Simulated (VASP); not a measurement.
# Al3Ag (Pm-3m) in VASP: further runs

Runs on Al3Ag. Level: PBEsol. Tasks: single point.

Everything below comes from runs of VASP 6.6.1. Logs are shortened: lines on timing, memory, paths and dates and some standing lists are left out, and cuts for length are marked.

## 1. The cell of the first run

Symmetry: Pm-3m, No. 221, cubic system. Conventional cell: a = 3.970 Å, b = 3.970 Å, c = 3.970 Å, α = 90.00°, β = 90.00°, γ = 90.00°. Al (site symmetry 4/mmm) has 8 Al at 2.81 Å and 4 Ag at 2.81 Å within 3.7 Å. Within 3.7 Å of Ag (site symmetry m-3m) lie 12 Al at 2.81 Å.

## 2. Single point, PBEsol

Input file INCAR:

```
SYSTEM = Al3Ag
PREC = Accurate
ENCUT = 500
EDIFF = 1E-6
ISMEAR = 0
SIGMA = 0.15
LREAL = .FALSE.
LASPH = .TRUE.
NELM = 120
ALGO = Normal
ISIF = 2
LWAVE = .FALSE.
LCHARG = .FALSE.
GGA = PS
NBANDS = 18
GGA_COMPAT = .FALSE.
```

Input file KPOINTS:

```
regular mesh
0
G
  6 6 6
  0 0 0
```

Input file POSCAR:

```
Al3Ag
1.0
    3.9696339379      0.0000000000      0.0000000000
    0.0000000000      3.9696339379      0.0000000000
    0.0000000000      0.0000000000      3.9696339379
Al Ag
3 1
Direct
    0.0000000000      0.5000000000      0.5000000000
    0.5000000000      0.0000000000      0.5000000000
    0.5000000000      0.5000000000      0.0000000000
    0.0000000000      0.0000000000      0.0000000000
```

Potentials or basis: VASP PAW PBE potentials, release 64 (Al, Ag).

The run is started by

```sh
$ cat potpaw_PBE.64/Al/POTCAR potpaw_PBE.64/Ag/POTCAR > POTCAR
$ mpirun -np 1 vasp_std > vasp.out
```

OUTCAR:

```text
SYSTEM = Al3Ag
   PREC = Accurate
   ENCUT = 500
   EDIFF = 1E-6
   ISMEAR = 0
   LREAL = .FALSE.
   LASPH = .TRUE.
   NELM = 120
   ISIF = 2
   GGA = PS

 ion  position               nearest neighbor table
   1  0.000  0.500  0.500-   2 2.81   3 2.81   4 2.81   3 2.81   4 2.81   2 2.81   4 2.81   4 2.81
                             2 2.81   3 2.81   3 2.81   2 2.81
   2  0.500  0.000  0.500-   1 2.81   3 2.81   4 2.81   3 2.81   4 2.81   1 2.81   3 2.81   3 2.81
                             1 2.81   4 2.81   4 2.81   1 2.81
   3  0.500  0.500  0.000-   1 2.81   2 2.81   4 2.81   1 2.81   2 2.81   2 2.81   4 2.81   2 2.81
                             1 2.81   4 2.81   1 2.81   4 2.81
   4  0.000  0.000  0.000-   1 2.81   2 2.81   3 2.81   1 2.81   2 2.81   1 2.81   3 2.81   1 2.81
                             2 2.81   3 2.81   2 2.81   3 2.81

  LATTYP: Found a simple cubic cell.
 ALAT       =     3.9696339379

  Lattice vectors:

 A1 = (   3.9696339379,   0.0000000000,   0.0000000000)
 A2 = (   0.0000000000,   3.9696339379,   0.0000000000)
 A3 = (   0.0000000000,   0.0000000000,   3.9696339379)

Analysis of symmetry for initial positions (statically):
=====================================================================
 Subroutine PRICEL returns:
 Original cell was already a primitive cell.

 Routine SETGRP: Setting up the symmetry group for a
 simple cubic supercell.

 Subroutine GETGRP returns: Found 48 space group operations
 (whereof 48 operations were pure point group operations)
 out of a pool of 48 trial point group operations.

The static configuration has the point symmetry O_h .

Analysis of symmetry for dynamics (positions and initial velocities):
=====================================================================
 Subroutine PRICEL returns:
 Original cell was already a primitive cell.

 Routine SETGRP: Setting up the symmetry group for a
 simple cubic supercell.

 Subroutine GETGRP returns: Found 48 space group operations
 (whereof 48 operations were pure point group operations)
 out of a pool of 48 trial point group operations.

The dynamic configuration has the point symmetry O_h .

 Subroutine INISYM returns: Found 48 space group operations
 (whereof 48 operations are pure point group operations),
 and found     1 'primitive' translations

----------------------------------------------------------------------------------------

                                     Primitive cell

  volume of cell :      62.5535

  direct lattice vectors                    reciprocal lattice vectors
     3.969633938  0.000000000  0.000000000     0.251912397  0.000000000  0.000000000
     0.000000000  3.969633938  0.000000000     0.000000000  0.251912397  0.000000000
     0.000000000  0.000000000  3.969633938     0.000000000  0.000000000  0.251912397

  length of vectors
     3.969633938  3.969633938  3.969633938     0.251912397  0.251912397  0.251912397

  position of ions in fractional coordinates (direct lattice)
     0.000000000  0.500000000  0.500000000
     0.500000000  0.000000000  0.500000000
     0.500000000  0.500000000  0.000000000
     0.000000000  0.000000000  0.000000000

  ion indices of the primitive-cell ions
   primitive index   ion index
                 1           1
                 2           2
                 3           3
                 4           4

----------------------------------------------------------------------------------------

 KPOINTS: regular mesh

Automatic generation of k-mesh.
 Grid dimensions read from file:
 generate k-points for:    6    6    6

 Generating k-lattice:

  Cartesian coordinates                     Fractional coordinates (reciprocal lattice)
     0.041985399  0.000000000  0.000000000     0.166666667  0.000000000  0.000000000
     0.000000000  0.041985399  0.000000000     0.000000000  0.166666667  0.000000000
     0.000000000  0.000000000  0.041985399     0.000000000  0.000000000  0.166666667

  Length of vectors
     0.041985399  0.041985399  0.041985399

  Shift w.r.t. Gamma in fractional coordinates (k-lattice)
     0.000000000  0.000000000  0.000000000

 Subroutine IBZKPT returns following result:
 ===========================================

 Found     20 irreducible k-points:

 Following reciprocal coordinates:
            Coordinates               Weight
  0.000000  0.000000  0.000000      1.000000
  0.166667  0.000000  0.000000      6.000000
  0.333333  0.000000  0.000000      6.000000
  0.500000  0.000000  0.000000      3.000000
  0.166667  0.166667  0.000000     12.000000
  0.333333  0.166667  0.000000     24.000000
[... 12 lines left out ...]
  0.500000  0.500000  0.333333      6.000000
  0.500000  0.500000  0.500000      1.000000
   k-points           NKPTS =     20   k-points in BZ     NKDIM =     20   number of bands    NBANDS=     18
   number of dos      NEDOS =    301   number of ions     NIONS =      4
   total plane-waves  NPLWV =  27000
   dimension x,y,z NGX =    30 NGY =   30 NGZ =   30
   dimension x,y,z NGXF=    60 NGYF=   60 NGZF=   60
   ions per type =               3   1
   NGX,Y,Z   is equivalent  to a cutoff of  12.56, 12.56, 12.56 a.u.
   NGXF,Y,Z  is equivalent  to a cutoff of  25.13, 25.13, 25.13 a.u.
 SYSTEM =  Al3Ag
   PREC   = accura    normal or accurate (medium, high low for compatibility)
   ISTART =      0    job   : 0-new  1-cont  2-samecut
   ICHARG =      2    charge: 1-file 2-atom 10-const
   ISPIN  =      1    spin polarized calculation?
   LNONCOLLINEAR =      F non collinear calculations
   LSORBIT =      F    spin-orbit coupling
   LASPH  =      T    aspherical Exc in radial PAW
   ENCUT  =  500.0 eV  36.75 Ry    6.06 a.u.   7.24  7.24  7.24*2*pi/ulx,y,z
   NELM   =    120;   NELMIN=  2; NELMDL= -5     # of ELM steps
   EDIFF  = 0.1E-05   stopping-criterion for ELM
   LREAL  =      F    real-space projection
[... 7 lines left out ...]
   TEBEG  =    0.0;   TEEND  =   0.0 temperature during run
   PSTRESS=    0.0 pullay stress
   NELECT =      20.0000    total number of electrons
   NUPDOWN=      -1.0000    fix difference up-down
   EMIN   =  10.00;   EMAX   =-10.00  energy-range for DOS
   EFERMI =   0.00;   METHOD = LEGACY
   ISMEAR =     0;   SIGMA  =   0.15  broadening in eV -4-tet -1-fermi 0-gaus
   EFERMI_NEDOS =   21; number of points for ismear=-14 and -15
   IALGO  =     38    algorithm
   IMIX   =      4    mixing-type and parameters
     AMIX     =   0.40;   BMIX     =  1.00
     AMIX_MAG =   1.60;   BMIX_MAG =  1.00
  volume/ion in A,a.u.               =      15.64       105.53
  Fermi-wavevector in a.u.,A,eV,Ry     =   1.119441  2.115436 17.050102  1.253147
  Thomas-Fermi vector in A             =   2.256080
   LORBIT       =      0    0 simple, 1 ext, 2 COOP (PROOUT), +10 PAW based schemes
   GGA     = PS    functional components
   LHFCALC =     F    Hartree Fock is set to
   AEXX    =    0.0000 exact exchange contribution
   IVDW    =     0    specifies the selected vdW correction
   LEPSILON=     F    determine dielectric tensor
   LRPA    =     F    only Hartree local field effects (RPA)
 non-spin polarized calculation
 Gauss-broadening in eV      SIGMA  =   0.15
  energy-cutoff  :      500.00
  volume of cell :       62.55
 maximum number of plane-waves:      1622
 NGX is ok and might be reduce to    30
   NGX = 15   NGY = 15   NGZ = 15

 number of electron      20.0000001 magnetization

 Free energy of the ion-electron system (eV)
  ---------------------------------------------------
  ext. energy  EPLUGINS =         0.00000000
  ---------------------------------------------------
  free energy    TOTEN  =       -15.41222244 eV

  energy without entropy =      -15.39096552  energy(sigma->0) =      -15.40159398

 E-fermi :   9.2316     XC(G=0): -11.0788

 val. band max:        9.1803424189   @ k =   0.3333   0.1667   0.0000
 cond. band min:       9.2339270133   @ k =   0.1667   0.0000   0.0000
 fundamental gap:      0.0535845944
 Fermi energy:         9.2316358184

 k-point     1 :       0.0000    0.0000    0.0000
  band No.  band energies     occupation
      1      -2.0772      2.00000
      2       2.5519      2.00000
      3       2.5519      2.00000
      4       3.3446      2.00000
      5       3.3446      2.00000
      6       3.3446      2.00000
[... 10 lines left out ...]
     17      16.2879      0.00000
     18      16.2879      0.00000

 k-point     2 :       0.1667    0.0000    0.0000
  band No.  band energies     occupation
      1      -1.8087      2.00000
      2       2.4841      2.00000
      3       2.5979      2.00000
      4       3.2250      2.00000
      5       3.2250      2.00000
      6       3.3550      2.00000
[... 10 lines left out ...]
     17      15.8764      0.00000
     18      15.8764      0.00000

 k-point     3 :       0.3333    0.0000    0.0000
  band No.  band energies     occupation
      1      -1.0193      2.00000
      2       1.7202      2.00000
      3       2.6930      2.00000
      4       3.0225      2.00000
      5       3.0225      2.00000
      6       3.3760      2.00000
[... 10 lines left out ...]
     17      16.4246      0.00000
     18      16.7105      0.00000

 k-point     4 :       0.5000    0.0000    0.0000
  band No.  band energies     occupation
      1       0.1119      2.00000
      2       0.3709      2.00000
      3       2.7421      2.00000
      4       2.9341      2.00000
      5       2.9341      2.00000
      6       3.3865      2.00000
[... 291 lines left out ...]
      4       3.1449      2.00000
      5       3.2483      2.00000
      6       3.8902      2.00000
[... 10 lines left out ...]
     17      19.1841      0.00000
     18      19.3946      0.00000

 k-point    19 :       0.5000    0.5000    0.3333
  band No.  band energies     occupation
      1       1.6954      2.00000
      2       2.1038      2.00000
      3       2.1038      2.00000
      4       3.2390      2.00000
      5       3.6708      2.00000
      6       4.4167      2.00000
[... 10 lines left out ...]
     17      19.6821      0.00000
     18      20.8813      0.00000

 k-point    20 :       0.5000    0.5000    0.5000
  band No.  band energies     occupation
      1       2.0187      2.00000
      2       2.0187      2.00000
      3       2.0187      2.00000
      4       3.6737      2.00000
      5       3.6737      2.00000
      6       4.1785      2.00000
[... 10 lines left out ...]
     17      20.7812      0.00000
     18      20.7843      0.00000

------------------------ aborting loop because EDIFF is reached ----------------------------------------

  FORCE on cell =-STRESS in cart. coord.  units (eV):
  Direction    XX          YY          ZZ          XY          YZ          ZX
  --------------------------------------------------------------------------------------
  -------------------------------------------------------------------------------------
  Total        1.8948573      1.8948573      1.8948573     -0.0000000      0.0000000     -0.0000000
  in kB       48.5328408     48.5328408     48.5328408     -0.0000000      0.0000000     -0.0000000
  external PRESSURE =      48.5328408 kB  Pullay stress =       0.0000000 kB

 VOLUME and BASIS-vectors are now :
 -----------------------------------------------------------------------------
  energy-cutoff  :      500.00
  volume of cell :       62.55
      direct lattice vectors                 reciprocal lattice vectors
     3.969633938  0.000000000  0.000000000     0.251912397  0.000000000  0.000000000
     0.000000000  3.969633938  0.000000000     0.000000000  0.251912397  0.000000000
     0.000000000  0.000000000  3.969633938     0.000000000  0.000000000  0.251912397

 POSITION                                       TOTAL-FORCE (eV/Angst)
 -----------------------------------------------------------------------------------
      0.00000      1.98482      1.98482         0.000000      0.000000      0.000000
      1.98482      0.00000      1.98482         0.000000      0.000000      0.000000
      1.98482      1.98482      0.00000         0.000000      0.000000      0.000000
      0.00000      0.00000      0.00000         0.000000      0.000000      0.000000
 -----------------------------------------------------------------------------------
    total drift:                                0.000000     -0.000000      0.000000

  FREE ENERGIE OF THE ION-ELECTRON SYSTEM (eV)
  ---------------------------------------------------
  free  energy   TOTEN  =       -15.4122224431 eV

  energy  without entropy=      -15.3909655178  energy(sigma->0) =      -15.40159398
```

Run time: 7.4 s. Hardware: 1 thread of Intel Xeon 6975P-C (Granite Rapids), shared host; peak memory 0.17 GiB.

What came out:

```yaml
Free_energy: -15.4122 eV
Pressure: 4.9 GPa
Band_gap_on_the_k_mesh: zero (bands 10 and 11 overlap by 4.41 eV)
```

Caveat: the cell stands under pressure; the PAW data sets were made with another functional, which shifts forces and pressure a little.

## 3. Single point, PBEsol

This run uses another cell than the first one, of 16.09 Å³/atom.

Input file INCAR:

```
PREC     = Accurate       # precision mode
ENCUT    = 500            # plane-wave cutoff, eV
EDIFF    = 1E-6           # SCF threshold, eV
ISMEAR   = 0              # smearing method
SIGMA    = 0.15           # smearing width, eV
LREAL    = F              # projectors in reciprocal space
LASPH    = T              # aspherical terms in the spheres
NELM     = 120            # most SCF steps
ALGO     = Normal         # electronic algorithm
ISIF     = 2              # what is computed and relaxed
LWAVE    = F              # write WAVECAR
LCHARG   = F              # write CHGCAR
GGA      = PS             # functional
NBANDS   = 18             # bands
GGA_COMPAT= F
```

Input file KPOINTS:

```
regular mesh
0
Gamma
  6 6 6
```

Input file POSCAR:

```
Al3Ag
1.0
    4.0076231738      0.0000000000      0.0000000000
    0.0000000000      4.0076231738      0.0000000000
    0.0000000000      0.0000000000      4.0076231738
Al Ag
3 1
Direct
    0.0000000000      0.5000000000      0.5000000000
    0.5000000000      0.0000000000      0.5000000000
    0.5000000000      0.5000000000      0.0000000000
    0.0000000000      0.0000000000      0.0000000000
```

Potentials or basis: VASP PAW PBE potentials, release 64 (Al, Ag).

The run is started by

```sh
$ cat potpaw_PBE.64/Al/POTCAR potpaw_PBE.64/Ag/POTCAR > POTCAR
$ mpirun -np 1 vasp_std > vasp.out
```

Run time: 7.8 s. Hardware: 1 thread of Intel Xeon 6975P-C (Granite Rapids), shared host; peak memory 0.17 GiB.

Results (log left out):

- Free energy: -15.4494 eV
- Pressure: 1.8 GPa
- Band gap on the k mesh: zero (bands 10 and 11 overlap by 4.46 eV)

Levels at points of the mesh, in eV from the Fermi level:
```tsv
k point	band 6	band 7	band 8	band 9	band 10	band 11	band 12	band 13	band 14	band 15
(0.00, 0.00, 0.00)	-5.77	-2.56	-2.56	-2.56	-0.41	0.43	0.43	5.38	5.38	5.38
(0.50, 0.00, 0.00)	-5.73	-5.33	0.08	0.08	0.32	0.32	0.62	0.95	2.65	3.23
(0.50, 0.50, 0.00)	-6.04	-5.47	-4.57	-4.29	0.97	3.04	3.04	3.11	3.11	3.43
(0.50, 0.50, 0.50)	-4.94	-4.04	-4.04	-4.04	-2.30	-2.30	-2.30	-2.22	11.27	11.28
```

Caveat: the PAW data sets were made with another functional, which shifts forces and pressure a little.

## 4. Single point, PBEsol

This run uses another cell than the first one, of 16.54 Å³/atom.

Input file INCAR:

```
SYSTEM = Al3Ag
ALGO = Normal
EDIFF = 1E-6
ENCUT = 500
GGA = PS
GGA_COMPAT = .False.
ISIF = 2
ISMEAR = 0
LASPH = .True.
LCHARG = .False.
LREAL = .False.
LWAVE = .False.
NBANDS = 18
NELM = 120
PREC = Accurate
SIGMA = 0.15
```

Input file KPOINTS:

```
k-points
0
Gamma
  6 6 6
  0 0 0
```

Input file POSCAR:

```
Al3Ag
1.0
    4.0449055303      0.0000000000      0.0000000000
    0.0000000000      4.0449055303      0.0000000000
    0.0000000000      0.0000000000      4.0449055303
Al Ag
3 1
Direct
    0.0000000000      0.5000000000      0.5000000000
    0.5000000000      0.0000000000      0.5000000000
    0.5000000000      0.5000000000      0.0000000000
    0.0000000000      0.0000000000      0.0000000000
```

The run is started by

```sh
$ cat potpaw_PBE.64/Al/POTCAR potpaw_PBE.64/Ag/POTCAR > POTCAR
$ mpirun -np 1 vasp_std > vasp.out
```

Wall time 8.9 s (1 thread of Intel Xeon 6975P-C (Granite Rapids), shared host); peak memory 0.16 GiB.

It converged, with:

```yaml
Free_energy: -15.4542 eV
Pressure: -0.9 GPa
Band_gap_on_the_k_mesh: zero (bands 10 and 11 overlap by 4.50 eV)
```

Levels at points of the mesh, in eV from the Fermi level:
| k point | band 8 | band 9 | band 10 | band 11 | band 12 | band 13 |
| --- | --- | --- | --- | --- | --- | --- |
| (0.00, 0.00, 0.00) | -2.49 | -2.49 | -0.37 | 0.32 | 0.32 | 5.27 |
| (0.50, 0.00, 0.00) | 0.11 | 0.11 | 0.30 | 0.30 | 0.67 | 0.81 |
| (0.50, 0.50, 0.00) | -4.49 | -4.23 | 0.98 | 2.96 | 2.96 | 3.04 |
| (0.50, 0.50, 0.50) | -3.94 | -3.94 | -2.34 | -2.34 | -2.34 | -2.16 |

Caveat: the PAW data sets were made with another functional, which shifts forces and pressure a little.

[end of part 1 of 2]
